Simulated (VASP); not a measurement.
# K6InP3 (P1) in VASP: further runs

K6InP3 is run at these levels: PBEsol; tasks: single point, molecular dynamics.

All numbers are computed with VASP 6.6.1; they aren't measurements. Logs are shortened: lines on timing, memory, paths and dates and some standing lists are left out, and cuts for length are marked.

## Step 1: The cell of the first run

The typed cell holds 20 atoms: a = 8.345 Å, b = 8.319 Å, c = 8.636 Å, α = 84.99°, β = 73.52°, γ = 57.01°.

## Step 2: Single point, PBEsol

The input, INCAR:

```
PREC     = Accurate       # precision mode
ENCUT    = 520            # plane-wave cutoff, eV
EDIFF    = 1E-7           # SCF threshold, eV
ISMEAR   = -1             # smearing method
SIGMA    = 0.002          # smearing width, eV
LREAL    = Auto         
LASPH    = T              # aspherical terms in the spheres
NELM     = 80             # most SCF steps
ALGO     = Normal         # electronic algorithm
ISIF     = 2              # what is computed and relaxed
LWAVE    = F              # write WAVECAR
LCHARG   = T              # write CHGCAR
GGA      = PS             # functional
LELF     = T              # ELF
LVHAR    = T            
NBANDS   = 98             # bands
```

The input, KPOINTS:

```
regular mesh
0
Gamma
  1 1 1
```

The input, POSCAR:

```
K6InP3
1.0
    8.3405839969      0.2272636753     -0.1433762724
    4.3330645066      7.0925572150     -0.3492035784
    2.6013019317     -0.2990935731      8.2293080293
K In P
12 2 6
Direct
    0.7827014026      0.6640751398      0.4318732768
    0.2685059009      0.0966006107      0.6348080100
    1.0274972973      0.1210180831      0.4050253883
   -0.0430997091      0.7514840879      0.6250515157
    0.6676231087      0.4190706251      0.5710883902
    0.4143145381      0.3799731847      0.3980031928
    0.9098952872      0.4663399601      0.8637062742
    0.1030260927      0.4125784480      0.2151511842
    0.8691003700      0.8301486788      0.0521306602
    0.1638147567      0.0553146568      1.0476704961
    0.4537475741      0.4385831779      0.0364321581
    0.2675512365      0.7973704311      0.8271661581
    0.5946052814      0.0704062157      0.7793289993
    0.4586220000      0.7515435370      0.2176364281
    0.2798033681      0.4412923857      0.7675879942
    0.7541879419      0.4348869220      0.2242104340
    0.5668970044      0.7955046355      0.8261536232
    0.4141449931      0.0619603963      0.2660631185
    0.8263541838      0.1200865244      0.8008224025
    0.1371095118      0.7417845721      0.2668379978
```

Potentials or basis: VASP PAW PBE potentials, release 64 (K_sv, In_d, P).

The run is started by

```bash
cat potpaw_PBE.64/K_sv/POTCAR potpaw_PBE.64/In_d/POTCAR potpaw_PBE.64/P/POTCAR > POTCAR
mpirun -np 1 vasp_gam > vasp.out
```

OUTCAR:

```text
PREC = Accurate
   ENCUT = 520
   EDIFF = 1E-7
   ISMEAR = -1
   LREAL = Auto
   LASPH = T
   NELM = 80
   ISIF = 2
   GGA = PS

 ion  position               nearest neighbor table
   1  0.783  0.664  0.432-   8 2.60   5 2.75   4 2.86  16 2.87  20 3.27  17 3.33  14 3.42   9 3.48
                             2 3.80   3 3.81
   2  0.269  0.097  0.635-  12 2.87  18 3.05   3 3.13   7 3.16  17 3.17  13 3.20  15 3.24  10 3.46
                             6 3.48   1 3.80
   3  0.027  0.121  0.405-   5 2.70  18 2.88  10 2.96  20 3.02  16 3.05   8 3.06   2 3.13  14 3.25
                            19 3.35   4 3.70   1 3.81
   4  0.957  0.751  0.625-  13 2.75   1 2.86  20 3.02  19 3.02  15 3.03  17 3.06   7 3.12   6 3.45
                             9 3.60  12 3.70   3 3.70
   5  0.668  0.419  0.571-   3 2.70   1 2.75  16 2.88  19 2.99   6 3.07  15 3.11  12 3.39  13 3.52

   6  0.414  0.380  0.398-  18 2.97  20 3.00  15 3.06  16 3.06  11 3.07   5 3.07   8 3.29   4 3.45
                             2 3.48  14 3.49
   7  0.910  0.466  0.864-  17 2.76  15 2.85  16 3.06   4 3.12   2 3.16   9 3.37  10 3.43   8 3.71
                            14 3.76  11 3.80
   8  0.103  0.413  0.215-   1 2.60  18 2.76  16 2.79  20 2.99  11 3.01   3 3.06  10 3.14   6 3.29
                             9 3.34   7 3.71
   9  0.869  0.830  0.052-  19 3.04  20 3.05  18 3.20  12 3.22   8 3.34   7 3.37  13 3.47   1 3.48
                             4 3.60  14 3.70  10 3.81
  10  0.164  0.055  0.048-  12 2.60   3 2.96  17 2.97  14 3.04   8 3.14  20 3.16  16 3.18  18 3.21
                             7 3.43   2 3.46  13 3.74   9 3.81
  11  0.454  0.439  0.036-  20 2.82   8 3.01  19 3.03  15 3.06   6 3.07  14 3.18  12 3.19  16 3.34
                            13 3.39   7 3.80
  12  0.268  0.797  0.827-  17 2.49  10 2.60   2 2.87  15 2.99  11 3.19   9 3.22  19 3.23   5 3.39
                             4 3.70
  13  0.595  0.070  0.779-  19 2.24  17 2.41   4 2.75  15 2.77   2 3.20  11 3.39   9 3.47   5 3.52
                            10 3.74
  14  0.459  0.752  0.218-  16 2.45  18 2.46  20 2.64  10 3.04  11 3.18   3 3.25  17 3.28   1 3.42
                             6 3.49   9 3.70   7 3.76
  15  0.280  0.441  0.768-  13 2.77   7 2.85  12 2.99   4 3.03   6 3.06  11 3.06   5 3.11   2 3.24

  16  0.754  0.435  0.224-  14 2.45   8 2.79   1 2.87   5 2.88   3 3.05   6 3.06   7 3.06  10 3.18
                            11 3.34
  17  0.567  0.796  0.826-  13 2.41  12 2.49   7 2.76  10 2.97   4 3.06   2 3.17  14 3.28   1 3.33

  18  0.414  0.062  0.266-  14 2.46   8 2.76   3 2.88   6 2.97   2 3.05   9 3.20  10 3.21
  19  0.826  0.120  0.801-  13 2.24   5 2.99   4 3.02  11 3.03   9 3.04  12 3.23   3 3.35
  20  0.137  0.742  0.267-  14 2.64  11 2.82   8 2.99   6 3.00   3 3.02   4 3.02   9 3.05  10 3.16
                             1 3.27

  Warning from LATTYP: Got some problem with cell dimensions!
  Tried to take original basis but could not verify dimensions!
  LATTYP: Found a triclinic cell.
 ALAT       =     8.3449114401
 B/A-ratio  =     1.7026473562
 C/A-ratio  =     0.9968661169
 COS(alpha) =     0.0010672661
 COS(beta)  =     0.5445492912
 COS(gamma) =     0.6833565049

  Lattice vectors:

 A1 = (   8.3405839969,   0.2272636753,  -0.1433762724)
 A2 = (   9.7468015555,  -6.3389362913,  -8.1668569957)
 A3 = (   4.3330645066,   7.0925572150,  -0.3492035784)

Analysis of symmetry for initial positions (statically):
=====================================================================
 Subroutine PRICEL returns:
 Original cell was already a primitive cell.

 Routine SETGRP: Setting up the symmetry group for a
 triclinic supercell.

 Subroutine GETGRP returns: Found  1 space group operations
 (whereof  1 operations were pure point group operations)
 out of a pool of  2 trial point group operations.

The static configuration has the point symmetry C_1 .

Analysis of symmetry for dynamics (positions and initial velocities):
=====================================================================
 Subroutine PRICEL returns:
[... 44 lines left out ...]
   TEBEG  =    0.0;   TEEND  =   0.0 temperature during run
   PSTRESS=    0.0 pullay stress
   NELECT =     164.0000    total number of electrons
   NUPDOWN=      -1.0000    fix difference up-down
   EMIN   =  10.00;   EMAX   =-10.00  energy-range for DOS
   EFERMI =   0.00;   METHOD = LEGACY
   ISMEAR =    -1;   SIGMA  =   0.00  broadening in eV -4-tet -1-fermi 0-gaus
   EFERMI_NEDOS =   21; number of points for ismear=-14 and -15
   IALGO  =     38    algorithm
   IMIX   =      4    mixing-type and parameters
     AMIX     =   0.40;   BMIX     =  1.00
     AMIX_MAG =   1.60;   BMIX_MAG =  1.00
  volume/ion in A,a.u.               =      24.02       162.12
  Fermi-wavevector in a.u.,A,eV,Ry     =   1.144114  2.162062 17.809991  1.308997
  Thomas-Fermi vector in A             =   2.280807
   LORBIT       =      0    0 simple, 1 ext, 2 COOP (PROOUT), +10 PAW based schemes
   GGA     = PS    functional components
   LHFCALC =     F    Hartree Fock is set to
   AEXX    =    0.0000 exact exchange contribution
   IVDW    =     0    specifies the selected vdW correction
   LEPSILON=     F    determine dielectric tensor
   LRPA    =     F    only Hartree local field effects (RPA)
 non-spin polarized calculation
  energy-cutoff  :      520.00
  volume of cell :      480.46
 maximum number of plane-waves:      6481
 NGX is ok and might be reduce to    64
   NGX = 31   NGY = 31   NGZ = 33

 number of electron     164.0000000 magnetization

 Free energy of the ion-electron system (eV)
  ---------------------------------------------------
  ext. energy  EPLUGINS =         0.00000000
  ---------------------------------------------------
  free energy    TOTEN  =       -51.69453064 eV

  energy without entropy =      -51.69453064  energy(sigma->0) =      -51.69453064

 E-fermi :   3.0503     XC(G=0):  -9.2153

 val. band max:        2.9350889725   @ k =   0.0000   0.0000   0.0000
 cond. band min:       4.0637994071   @ k =   0.0000   0.0000   0.0000
 fundamental gap:      1.1287104346
 Fermi energy:         3.0502966087

 k-point     1 :       0.0000    0.0000    0.0000
  band No.  band energies     occupation
      1     -28.4575      2.00000
      2     -27.8401      2.00000
      3     -27.7737      2.00000
      4     -27.6390      2.00000
      5     -27.4908      2.00000
      6     -27.3755      2.00000
[... 86 lines left out ...]
     93       6.7318      0.00000
     94       6.8539      0.00000
 [bands above 94 left out]

------------------------ aborting loop because EDIFF is reached ----------------------------------------

  FORCE on cell =-STRESS in cart. coord.  units (eV):
  Direction    XX          YY          ZZ          XY          YZ          ZX
  --------------------------------------------------------------------------------------
  -------------------------------------------------------------------------------------
  Total       38.6880956     33.7646220     26.4644229     -3.0122475      6.1800917     -0.3685615
  in kB      129.0113056    112.5932385     88.2496206    -10.0447948     20.6084504     -1.2290240
  external PRESSURE =     109.9513882 kB  Pullay stress =       0.0000000 kB

 VOLUME and BASIS-vectors are now :
 -----------------------------------------------------------------------------
  energy-cutoff  :      520.00
  volume of cell :      480.46
      direct lattice vectors                 reciprocal lattice vectors
     8.340583997  0.227263675 -0.143376272     0.121262958 -0.076106773 -0.041097576
     4.333064507  7.092557215 -0.349203578    -0.003803288  0.143632633  0.006422544
     2.601301932 -0.299093573  8.229308029     0.001951332  0.004768946  0.121073407

 POSITION                                       TOTAL-FORCE (eV/Angst)
 -----------------------------------------------------------------------------------
     10.52910      4.75870      3.20990         0.090695      2.159843      0.461928
      4.30940      0.55630      5.15180        -0.013548      0.204165     -0.212389
      1.80732      0.74344      3.28688        -0.762197     -0.798316      0.487615
     12.86328      5.36046      4.74412         1.527967     -1.028703     -0.610397
      8.86980      2.95320      4.45760        -0.812747      0.343333      1.613891
      6.13740      2.67010      3.08320         0.104621     -0.509248      0.177427
[... 12 lines left out ...]
      9.49580      0.80000      6.42980         3.901646      0.345957     -0.389855
      5.05190      5.21250      1.91720         0.203317      1.013070      0.071789
 -----------------------------------------------------------------------------------
    total drift:                                0.001946      0.002347      0.018060

  FREE ENERGIE OF THE ION-ELECTRON SYSTEM (eV)
  ---------------------------------------------------
  free  energy   TOTEN  =       -51.6945306376 eV

  energy  without entropy=      -51.6945306376  energy(sigma->0) =      -51.69453064
```

It took 84 s on 1 thread of Intel Xeon Platinum 8488C (Sapphire Rapids), shared host; peak memory 0.54 GiB.

Results:

| Item | Value |
| --- | --- |
| Free energy | -51.6945 eV |
| Pressure | 11.0 GPa |
| Largest force | 3.936 eV/Å |

Forces in eV/Å, atoms in the order of the input:
```
K    0.091  2.160  0.462
K   -0.014  0.204 -0.212
K   -0.762 -0.798  0.488
K    1.528 -1.029 -0.610
K   -0.813  0.343  1.614
K    0.105 -0.509  0.177
K   -0.769 -0.835  0.530
K    0.960 -0.157 -1.440
K   -0.540  0.167  0.255
K   -0.234  1.448  0.456
K    0.694 -1.078 -0.817
K   -3.609 -1.206 -0.382
In  -2.857  2.181  0.765
In   0.022 -0.291  0.193
P    0.144 -1.206  0.093
P   -0.699 -0.318 -0.769
P    1.792  0.074 -0.577
P    0.855 -0.509  0.095
P    3.902  0.346 -0.390
P    0.203  1.013  0.072
```

Stress tensor (GPa, compression positive):
```
12.90 -1.00 -0.12
-1.00 11.26  2.06
-0.12  2.06  8.82
```

Caveat: the k points lie up to 0.90 Å⁻¹ apart, too coarse for converged energies, forces and pressures; the atoms stand as in a frame of molecular dynamics; the PAW data sets were made with another functional, which shifts forces and pressure a little; spin-orbit coupling is left out, which moves the levels of the heavy elements.

[end of part 1 of 2]
